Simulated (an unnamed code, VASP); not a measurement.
# CaS (Oldhamite) in two plane-wave programs

One calculation is typed for both programs; each brings its own data sets. How far apart do they land? The cell is taken from a series of runs on this material, whose earlier steps may have relaxed, scaled, displaced or heated it; both programs get it as it stands.

Method: plane waves, with VASP 6.6.1 beside it; RPBE, in the unnamed code.

### Step 1. The starting structure

Symmetry: Fm-3m, No. 225, cubic system. Conventional cell: a = 5.686 Å, b = 5.686 Å, c = 5.686 Å, α = 90.00°, β = 90.00°, γ = 90.00°. Nearest to Ca lie 6 S at 2.84 Å. S has 6 Ca at 2.84 Å nearest. Farther neighbours and most contacts between anions are not listed.

As a file:

```cif
data_structure
_symmetry_space_group_name_H-M 'P 1'
_symmetry_Int_Tables_number 1
_cell_length_a 4.0206
_cell_length_b 4.0206
_cell_length_c 4.0206
_cell_angle_alpha 60.000
_cell_angle_beta 60.000
_cell_angle_gamma 60.000
_cell_volume 45.96
loop_
_atom_site_label
_atom_site_type_symbol
_atom_site_fract_x
_atom_site_fract_y
_atom_site_fract_z
_atom_site_occupancy
Ca1 Ca 0.00000 0.00000 0.00000 1
S2 S 0.50000 0.50000 0.50000 1
```

### Step 2. The unnamed code: relaxation of cell and atoms, RPBE

The unnamed code runs on its default PAW (the set named soft_2) files.

The relaxed volume is the usual yardstick between codes: in a stiff, nearly cubic crystal its relative difference is about their pressure difference at one cell divided by the bulk modulus.

input.yaml

```yaml
crystal:
  lattice:
    - [0.0, 2.843, 2.843]
    - [2.843, 0.0, 2.843]
    - [2.843, 2.843, 0.0]
  atoms:
    - { symbol: Ca, position: [0.0, 0.0, 0.0] }
    - { symbol: S, position: [0.5, 0.5, 0.5] }
kpoints:
  mp_grid: { grid: [8, 8, 8] }
hamiltonian:
  xc: rpbe
scf:
  occupations: { method: gaussian, width: 0.02 }
output:
  forces: true
  stress: true
  eigenvalues: true
relax:
  adjacent_minimum: "off"
  f_tol: 0.005
  max_steps: 80
  cell: { stress_tol: 0.05 }
```

Run with:

```sh
> dft run input.yaml --threads 2 --pin off --max-ram 5120MiB --backend cpu --events-out ev --progress --plain --runs-dir out
```

Numbers of over 12 decimals in the logs are rounded to 6 here.

Log:

```text
Engine: dft, aarch64-unknown-linux-gnu
Pseudopotentials: kind: paw
Pseudopotential: Ca, paw, valence charge 10, recommended cutoff 420 eV (normal), Ca.paw
Pseudopotential: S, paw, valence charge 6, recommended cutoff 420 eV (normal), S.paw
Functional definition: RPBE
  parameter kappa = 0.804
  parameter beta = 0.066725
  exchange = rpbe_x(kappa = kappa, mu = beta*pi^2/3)
  correlation = pbe_c(beta = beta)
Crystal: 2 atoms, lattice volume = 45.958 Å³
Basis set: ecut = 420 eV, 893 PW (Γ), exchange–correlation on 54×54×54 points (8 copies of the dense FFT grid, shifted against one another)
Bands: 12, of which v1, the nominal top of the filled ones, is band 8 counted from 1 (7 counted from 0)
Symmetry: 48 space group operations
Space group: Fm-3m (ITA 225), of the structure as read, at distance tolerance 3.6e-5 Å
k-points: 29 of 512
Non-local potential: Ca, projectors of the file, l = 0: 3, l = 1: 2, l = 2: 2
Non-local potential: S, projectors of the file, l = 0: 2, l = 1: 2, l = 2: 2
PAW form: soft (Blöchl's): semilocal exchange-correlation on the pseudo side does not see the compensation charge
PAW frozen core: Ca, regenerated for the run's functional, and the local potential with it (the file was generated under x = pbe(κ = 0.804, μ = 0.219515), c = pbe(β = 0.066725))
PAW frozen core: S, regenerated for the run's functional, and the local potential with it (the file was generated under x = pbe(κ = 0.804, μ = 0.219515), c = pbe(β = 0.066725))
PAW one-centre angular grid: Ca, 110 points (default); XC on 64 Gauss nodes
PAW one-centre angular grid: S, 110 points (default); XC on 64 Gauss nodes
Initial density: superposition of atomic densities (neutral atoms: chi_scale 0, normalization atom), corrected by the library's trained network
Initial wavefunctions: pseudopotential atomic-orbital guess
Functional: x = rpbe, c = pbe(β = 0.066725)
SCF iter   1: F=—  HF=-2730.974345 eV  |F-HF|=—  |Δ(HF+E_count)|=         —  Δρ=2.37e-3  dr2=2.72e-3  ethr=1.77e-3  ⟨swp⟩=7.6  Hψ=2518  notcnv=0
preconditioner: auto → none  [insulator: Δε(μ)=2.495 eV  Ē_g=16.439 eV  σ=0.020 eV  W_gap=1.00  n_scr=14 (ndim 8)  ℏωp=20.5 eV  f_vac=0.000  D(μ)=0.00/eV (n_scr^D=0)  ε∞_Penn≈2.6]
SCF iter   2: F=—  HF=-2730.974148 eV  |F-HF|=—  |Δ(HF+E_count)|=   1.97e-4  Δρ=1.31e-3  dr2=4.82e-4  ethr=1.70e-5  ⟨swp⟩=2.3  Hψ=820  notcnv=0
SCF iter   3: F=—  HF=-2730.974155 eV  |F-HF|=—  |Δ(HF+E_count)|=   6.19e-6  Δρ=5.98e-4  dr2=1.00e-4  ethr=3.01e-6  ⟨swp⟩=2.6  Hψ=634  notcnv=0
SCF iter   4: F=—  HF=-2730.974197 eV  |F-HF|=—  |Δ(HF+E_count)|=   4.21e-5  Δρ=8.44e-5  dr2=5.13e-6  ethr=6.27e-7  ⟨swp⟩=1.0  Hψ=356  notcnv=0
SCF iter   5: F=—  HF=-2730.974246 eV  |F-HF|=—  |Δ(HF+E_count)|=   4.88e-5  Δρ=1.10e-5  dr2=6.13e-8  ethr=3.21e-8  ⟨swp⟩=2.3  Hψ=547  notcnv=0
SCF iter   6: F=-2730.974246 eV  HF=-2730.974246 eV  |F-HF|=3.00e-9  |Δ(HF+E_count)|=   2.88e-9  Δρ=2.25e-6  dr2=9.46e-10  ethr=3.83e-10  ⟨swp⟩=2.5  Hψ=1222  notcnv=0
SCF 1 converged in 6 iterations: F = -2730.974246 eV  dr2 = 9.46e-10
  greatest PAW one-centre occupation: 0.995 electrons in one spin orbital (limit 2), on the Ca atom at site 0 (counted from 0), in its partial waves of l = 0
relax step   1: F+E_penalty+E_count = -2730.97424557 eV  Δ(F+E_penalty+E_count) = +0.000e0 eV  max|allowed force component| = 4.865e-30 eV/Å  Δτ_max = 0.0000 Å  P = +3.036 GPa  Ω = 45.958 Å³  (6 SCF iters, dr2 threshold 1.00e-7 eV, accepted)
[...]
relax step   2: F+E_penalty+E_count = -2730.99143234 eV  Δ(F+E_penalty+E_count) = -1.719e-2 eV  max|allowed force component| = 3.418e-30 eV/Å  Δτ_max = 0.0000 Å  P = -1.274 GPa  Ω = 49.726 Å³  energy of the carried Pulay correction = -1.951e-4 eV  (6 SCF iters, dr2 threshold 2.00e-7 eV, accepted)
[...]
relax step   3: F+E_penalty+E_count = -2730.99664681 eV  Δ(F+E_penalty+E_count) = -5.214e-3 eV  max|allowed force component| = 1.759e-30 eV/Å  Δτ_max = 0.0000 Å  P = -0.106 GPa  Ω = 48.550 Å³  energy of the carried Pulay correction = -1.358e-4 eV  (5 SCF iters, dr2 threshold 2.00e-7 eV, accepted)
[...]
relax step   4: F+E_penalty+E_count = -2730.99668523 eV  Δ(F+E_penalty+E_count) = -3.842e-5 eV  max|allowed force component| = 2.745e-30 eV/Å  Δτ_max = 0.0000 Å  P = -0.004 GPa  Ω = 48.454 Å³  energy of the carried Pulay correction = -1.309e-4 eV  (4 SCF iters, dr2 threshold 2.82e-8 eV, accepted)
[...]
relax step   5: F+E_penalty+E_count = -2730.99682611 eV  Δ(F+E_penalty+E_count) = -1.409e-4 eV  max|allowed force component| = 2.104e-30 eV/Å  Δτ_max = 0.0000 Å  P = -0.004 GPa  Ω = 48.454 Å³  stress off target by 3.58e-3 GPa  SCF on the basis re-selected at this cell (its energy is not comparable with the rows above)  (7 SCF iters)
basis re-selected at this cell: Δ(F+E_penalty+E_count) = -1.409e-4 eV, ΔP = +0.001 GPa vs the last step (what re-selecting the basis moved, of the pressure what is left beyond the Pulay correction that the steps carried, after the strain that the cell walked since its last selection, with what the two solves' SCF thresholds leave and, on support functions, any second-order correction that the steps lacked; it is no measure of the basis error at this ecutwfc). The dense FFT grid was sized anew with the basis: this SCF ran on 30×30×30 points, the steps before it on 27×27×27, so part of this shift can come from that change (see relax.cell in the input reference). [rest of the remark cut]
SCF converged after 7 iterations
Free energy (F): -2730.996826 eV
Harris-Foulkes:  -2730.996826 eV  (|F-HF|=1.82e-12)
Internal energy: -2730.996826 eV  (E = F + TS)
E sigma→0 (E₀):  -2730.996826 eV
Fermi energy:    6.884431 eV
--- Per-component energies (eV) ---
  E_band       = -141.706828
  E_kinetic    = 385.578515
  E_local      = -843.732856  (includes V_loc(G=0)·N_el)
  E_nonlocal   = 90.006129
  E_hartree    = 277.688711
  E_xc         = -236.502119
  E_vxc        = -260.459206  (∫ρ·V_xc dr)
  E_paw        = -1465.502347  (= ΣΔE_a)
  E_vpaw       = -68.476829  (= ΣTr[D̂ρ^β])
  E_aug_tail   = -0.000005  (compensation charges beyond the density's cutoff)
  E_ewald      = -938.445044
  E_core_change = -0.087810  (= ΣΔE_core)
  E_smearing   = -0.000000  (= −TS)
  E_closure    = -0.000000  (closes the sum)
  Σ components = -2730.996826   (vs F -2730.996826, Δ=0.00e0)
--- Forces (eV/Å), atoms counted from 1 ---
  atom   1  Ca    -0.00000000    -0.00000000    -0.00000000
  atom   2  S      0.00000000    -0.00000000     0.00000000
  max |Σ_I F_I| component: 3.16e-30 eV/Å
--- Stress (GPa, compression-positive) ---
       -0.003580       0.000000      -0.000000
       -0.000000      -0.003580      -0.000000
       -0.000000      -0.000000      -0.003580
  P = ⅓ Tr σ = -0.0036 GPa (-0.036 kbar)
--- Band table (eV; the first three rows and the last of 29) ---
  k-point 0: bands = [... 4 lower, -5.5571, 5.5912, 5.5912, 5.5912, 9.6495, 9.8565, 9.8565, 9.8565]
  k-point 1: bands = [... 4 lower, -5.4637, 4.9823, 5.3929, 5.3929, 9.8193, 10.0666, 10.0666, 10.4114]
  k-point 2: bands = [... 4 lower, -5.2272, 3.9003, 4.9950, 4.9950, 9.9493, 10.6007, 10.6007, 11.6623]
  k-point 28: bands = [... 4 lower, -4.8996, 3.9304, 3.9304, 4.1662, 10.4558, 10.4558, 11.5206, 11.8572]
--- Relaxed structure (4 steps of the walk, 4 accepted, 1 SCFs on fresh bases) ---
  F+E_penalty+E_count = -2730.99682611 eV   max|allowed force component| = 2.104e-30 eV/Å   (the final SCF, on the basis selected at the relaxed cell)
  cell:  # Å, volume = 48.4537 Å³
    - [0, 2.893559, 2.893559]
    - [2.893559, 0, 2.893559]
    - [2.893559, 2.893559, 0]
  atoms:
    - { symbol: Ca, position: [0, 0, 0] }
    - { symbol: S, position: [0.5, 0.5, 0.5] }
```

Elapsed: 2.7 s, on 2 threads of Arm Neoverse V2, shared host.

### Step 3. VASP: relaxation of cell and atoms, RPBE

The same cell, functional, mesh and smearing now go to VASP, with its own data sets.

Lines of VASP's logs that name or quote its potential files are left out.

INCAR

```
PREC = Accurate ; ENCUT = 600
EDIFF = 1E-6 ; ISMEAR = 0
SIGMA = 0.02 ; LREAL = False
LASPH = True ; NELM = 80
ALGO = Normal ; ISIF = 3
LWAVE = False ; LCHARG = False
GGA = RP ; IBRION = 2
NSW = 100 ; EDIFFG = -0.005
```

POSCAR

```
CaS
1.0
    0.0000000000      2.8430000000      2.8430000000
    2.8430000000      0.0000000000      2.8430000000
    2.8430000000      2.8430000000      0.0000000000
Ca S
1 1
Direct
    0.0000000000      0.0000000000      0.0000000000
    0.5000000000      0.5000000000      0.5000000000
```

KPOINTS

```
Automatic mesh
0
Gamma
  8 8 8
```

PAW data sets: Ca_sv and S (PBE family, release 64).

Run with:

```sh
> mpirun -np 1 vasp_std > vasp.out
```

Log:

```text
[banner, memory and clock lines left out]
POSCAR found type information on POSCAR CaS
 POSCAR found :  2 types and       2 ions
|                                                                             |
|                                                                             |
|     You enforced a specific xc type in the INCAR file but a different       |
|     [... a line on the potential file left out ...]
|     I HOPE YOU KNOW WHAT YOU ARE DOING!                                     |
|                                                                             |

 LDA part: xc-table for (Slater+PW92), standard interpolation
 POSCAR, INCAR and KPOINTS ok, starting setup
 FFT: planning ... GRIDC
 FFT: planning ... GRID_SOFT
 FFT: planning ... GRID
 WAVECAR not read
 entering main loop
N       E                     dE             d eps       ncg     rms          rms(c)
DAV:   1     0.119872691694E+03    0.11987E+03   -0.85890E+03   696   0.141E+03
DAV:   2    -0.389703688926E+01   -0.12377E+03   -0.11817E+03   776   0.300E+02
DAV:   3    -0.970898694507E+01   -0.58120E+01   -0.57665E+01   928   0.633E+01
DAV:   4    -0.998711823605E+01   -0.27813E+00   -0.27787E+00  1232   0.123E+01
DAV:   5    -0.998949976016E+01   -0.23815E-02   -0.23813E-02   880   0.120E+00    0.561E+00
DAV:   6    -0.974940387354E+01    0.24010E+00   -0.60634E-01   860   0.404E+00    0.403E+00
DAV:   7    -0.975495466209E+01   -0.55508E-02   -0.17233E-01  1112   0.274E+00    0.201E+00
DAV:   8    -0.976730243455E+01   -0.12348E-01   -0.29556E-02   828   0.158E+00    0.183E-01
DAV:   9    -0.976762454371E+01   -0.32211E-03   -0.18694E-03   920   0.402E-01    0.112E-01
DAV:  10    -0.976821825869E+01   -0.59371E-03   -0.96662E-04   892   0.250E-01    0.495E-02
DAV:  11    -0.976828995992E+01   -0.71701E-04   -0.32751E-04   876   0.164E-01    0.417E-02
DAV:  12    -0.976828977086E+01    0.18906E-06   -0.29253E-05   900   0.374E-02    0.660E-03
DAV:  13    -0.976828871728E+01    0.10536E-05   -0.12796E-06   716   0.115E-02    0.287E-03
DAV:  14    -0.976828883394E+01   -0.11666E-06   -0.37194E-07   604   0.503E-03
   1 F= -.97682888E+01 E0= -.97682888E+01  d E =-.976829E+01
       N       E                     dE             d eps       ncg     rms          rms(c)
DAV:   1    -0.101482203966E+02   -0.37993E+00   -0.10874E+01   756   0.361E+01    0.385E+00
DAV:   2    -0.988376323953E+01    0.26446E+00   -0.78445E-01   916   0.831E+00    0.200E+00
DAV:   3    -0.978634598542E+01    0.97417E-01   -0.43171E-01  1152   0.588E+00    0.839E-01
DAV:   4    -0.978936409779E+01   -0.30181E-02   -0.11034E-02   860   0.124E+00    0.524E-01
DAV:   5    -0.979266955674E+01   -0.33055E-02   -0.11261E-02  1172   0.448E-01    0.641E-02
DAV:   6    -0.979263503340E+01    0.34523E-04   -0.25620E-04  1072   0.106E-01    0.340E-02
DAV:   7    -0.979261974808E+01    0.15285E-04   -0.12610E-04  1132   0.553E-02    0.256E-02
DAV:   8    -0.979261324206E+01    0.65060E-05   -0.68743E-06   860   0.280E-02    0.132E-02
DAV:   9    -0.979261474323E+01   -0.15012E-05   -0.20577E-06   896   0.131E-02    0.303E-03
DAV:  10    -0.979261512201E+01   -0.37878E-06   -0.20341E-07   496   0.437E-03
   2 F= -.97926151E+01 E0= -.97926151E+01  d E =-.243263E-01
       N       E                     dE             d eps       ncg     rms          rms(c)
DAV:   1    -0.980338059815E+01   -0.10766E-01   -0.28650E-01   760   0.567E+00    0.690E-01
DAV:   2    -0.979566229346E+01    0.77183E-02   -0.19680E-02   808   0.140E+00    0.308E-01
DAV:   3    -0.979328457986E+01    0.23777E-02   -0.96964E-03  1204   0.890E-01    0.152E-01
DAV:   4    -0.979339002020E+01   -0.10544E-03   -0.24506E-04   872   0.174E-01    0.884E-02
DAV:   5    -0.979350341315E+01   -0.11339E-03   -0.34554E-04  1124   0.673E-02    0.156E-02
DAV:   6    -0.979349881163E+01    0.46015E-05   -0.54998E-06   884   0.209E-02    0.101E-02
DAV:   7    -0.979349853256E+01    0.27907E-06   -0.31646E-06   996   0.111E-02
   3 F= -.97934985E+01 E0= -.97934985E+01  d E =-.252097E-01
[... lines that VASP prints between these steps are left out, but for these:]
 reached required accuracy - stopping structural energy minimisation
```

From OUTCAR (step 3):

```text
 ion  position               nearest neighbor table
   1  0.000  0.000  0.000-   2 2.84   2 2.84   2 2.84   2 2.84   2 2.84   2 2.84
   2  0.500  0.500  0.500-   1 2.84   1 2.84   1 2.84   1 2.84   1 2.84   1 2.84

----------------------------------------------------------------------------------------

  volume of cell :      45.9579

  direct lattice vectors                    reciprocal lattice vectors
     0.000000000  2.843000000  2.843000000    -0.175870559  0.175870559  0.175870559
     2.843000000  0.000000000  2.843000000     0.175870559 -0.175870559  0.175870559
     2.843000000  2.843000000  0.000000000     0.175870559  0.175870559 -0.175870559

 Following reciprocal coordinates:
            Coordinates               Weight
  0.000000  0.000000  0.000000      1.000000
  0.125000  0.000000  0.000000      8.000000
  0.250000  0.000000  0.000000      8.000000
  0.375000  0.000000  0.000000      8.000000
  0.500000  0.000000  0.000000      4.000000
  0.125000  0.125000  0.000000      6.000000
  0.250000  0.125000  0.000000     24.000000
  0.375000  0.125000  0.000000     24.000000
  0.500000  0.125000  0.000000     24.000000
 -0.375000  0.125000  0.000000     24.000000
 -0.250000  0.125000  0.000000     24.000000
 -0.125000  0.125000  0.000000     12.000000
  0.250000  0.250000  0.000000      6.000000
  0.375000  0.250000  0.000000     24.000000
  0.500000  0.250000  0.000000     24.000000
 -0.375000  0.250000  0.000000     24.000000
 -0.250000  0.250000  0.000000     12.000000
  0.375000  0.375000  0.000000      6.000000
  0.500000  0.375000  0.000000     24.000000
 -0.375000  0.375000  0.000000     12.000000
  0.500000  0.500000  0.000000      3.000000
  0.375000  0.250000  0.125000     24.000000
  0.500000  0.250000  0.125000     48.000000
 -0.375000  0.250000  0.125000     24.000000
 [... further k-points ...]
   k-points           NKPTS =     29   k-points in BZ     NKDIM =     29   number of bands    NBANDS=     12
[...]
2     -18.0434      2.00000
      3     -17.9460      2.00000
      4     -17.9406      2.00000
      5      -7.9841      2.00000
      6      -0.1967      2.00000
      7       1.3113      2.00000
      8       1.4808      2.00000
      9       7.3804      0.00000
     10       8.4554      0.00000
     11       8.6659      0.00000
     12       8.8511      0.00000

 k-point    10 :      -0.3750    0.1250    0.0000
  band No.  band energies     occupation
      1     -37.0056      2.00000
      2     -18.0379      2.00000
      3     -17.9490      2.00000
      4     -17.9366      2.00000
      5      -8.0133      2.00000
      6      -0.1171      2.00000
      7       1.3752      2.00000
      8       1.4689      2.00000
      9       7.4840      0.00000
     10       8.2397      0.00000
     11       8.4454      0.00000
     12       8.9391      0.00000

 k-point    11 :      -0.2500    0.1250    0.0000
  band No.  band energies     occupation
      1     -37.0080      2.00000
      2     -18.0058      2.00000
      3     -17.9462      2.00000
      4     -17.9311      2.00000
      5      -8.2050      2.00000
      6       0.4332      2.00000
      7       1.6654      2.00000
      8       1.6778      2.00000
      9       7.0504      0.00000
     10       7.5788      0.00000
     11       8.0522      0.00000
     12       8.2549      0.00000

 k-point    12 :      -0.1250    0.1250    0.0000
  band No.  band energies     occupation
      1     -37.0109      2.00000
      2     -17.9672      2.00000
      3     -17.9375      2.00000
      4     -17.9274      2.00000
      5      -8.4327      2.00000
      6       1.2278      2.00000
      7       1.9971      2.00000
      8       2.0874      2.00000
      9       6.8700      0.00000
     10       7.0921      0.00000
     11       7.2739      0.00000
     12       7.5329      0.00000

 [... further k-points ...]

------------------------ aborting loop because EDIFF is reached ----------------------------------------

  FORCE on cell =-STRESS in cart. coord.  units (eV):
  Direction    XX          YY          ZZ          XY          YZ          ZX
  --------------------------------------------------------------------------------------
  augment     9.46382     9.46382     9.46382    -0.00000    -0.00000    -0.00000
  -------------------------------------------------------------------------------------
  Total        0.0011907      0.0011907      0.0011907     -0.0000000      0.0000000     -0.0000000
  in kB        0.0392690      0.0392690      0.0392690     -0.0000000      0.0000000     -0.0000000
  external PRESSURE =       0.0392690 kB  Pullay stress =       0.0000000 kB

 VOLUME and BASIS-vectors are now :
 -----------------------------------------------------------------------------
  energy-cutoff  :      600.00
  volume of cell :       48.58
      direct lattice vectors                 reciprocal lattice vectors
     0.000000000  2.896105224  2.896105224    -0.172645661  0.172645661  0.172645661
     2.896105224  0.000000000  2.896105224     0.172645661 -0.172645661  0.172645661
     2.896105224  2.896105224  0.000000000     0.172645661  0.172645661 -0.172645661

 POSITION                                       TOTAL-FORCE (eV/Angst)
 -----------------------------------------------------------------------------------
      0.00000      0.00000      0.00000         0.000000      0.000000      0.000000
      2.89611      2.89611      2.89611        -0.000000     -0.000000     -0.000000
 -----------------------------------------------------------------------------------
    total drift:                                0.000000     -0.000000     -0.000000

  FREE ENERGIE OF THE ION-ELECTRON SYSTEM (eV)
  ---------------------------------------------------
  free  energy   TOTEN  =        -9.7934985326 eV

  energy  without entropy=       -9.7934985326  energy(sigma->0) =       -9.79349853

 reached required accuracy - stopping structural energy minimisation

[... 12 further parts left out ...]
```

### Step 4. Side by side

Known differences besides the potentials themselves: the cutoff is 420 eV in the unnamed code and 600 eV in VASP; the unnamed code makes its cores anew for this functional, VASP keeps those of its PBE data sets; the unnamed code adds a Pulay correction to the stress that steers its cell, VASP none. Total energies have different zeros and are not compared.

Both answers:

| quantity | unnamed code | VASP | difference |
| --- | --- | --- | --- |
| volume (Å³) | 48.45 | 48.58 | -0.26 % |
| edge a after relaxation, in the typed setting (Å) | 4.092 | 4.096 | -0.09 % |

### Step 5. Results

```json
{
 "difference in volume (relaxation of cell and atoms, RPBE)": "-0.26 %"
}
```

The difference in volume is -0.26 % (relaxation of cell and atoms, RPBE), within the 1.2 % picked in this series as the mark of a large difference, as far as the stopping tolerances let one tell. Such differences can come from data sets, numerical settings and the points named under the comparisons, not from the functional's error against experiment.

[Lines on the potential files, build, host, timing and source positions are cut from VASP's logs without a mark.]

[Logs are printed without paths, hosts, clocks, repeated set-up lines and the standing remarks that a program may print on its own settings, such as how far it seeks lower states.]

[Hosts, paths, dates, database ids (printed as entryN), source tags and the programs' standing remarks are cut or masked in the printed files.]

[VASP runs that did not converge can be left out without a line of their own.]
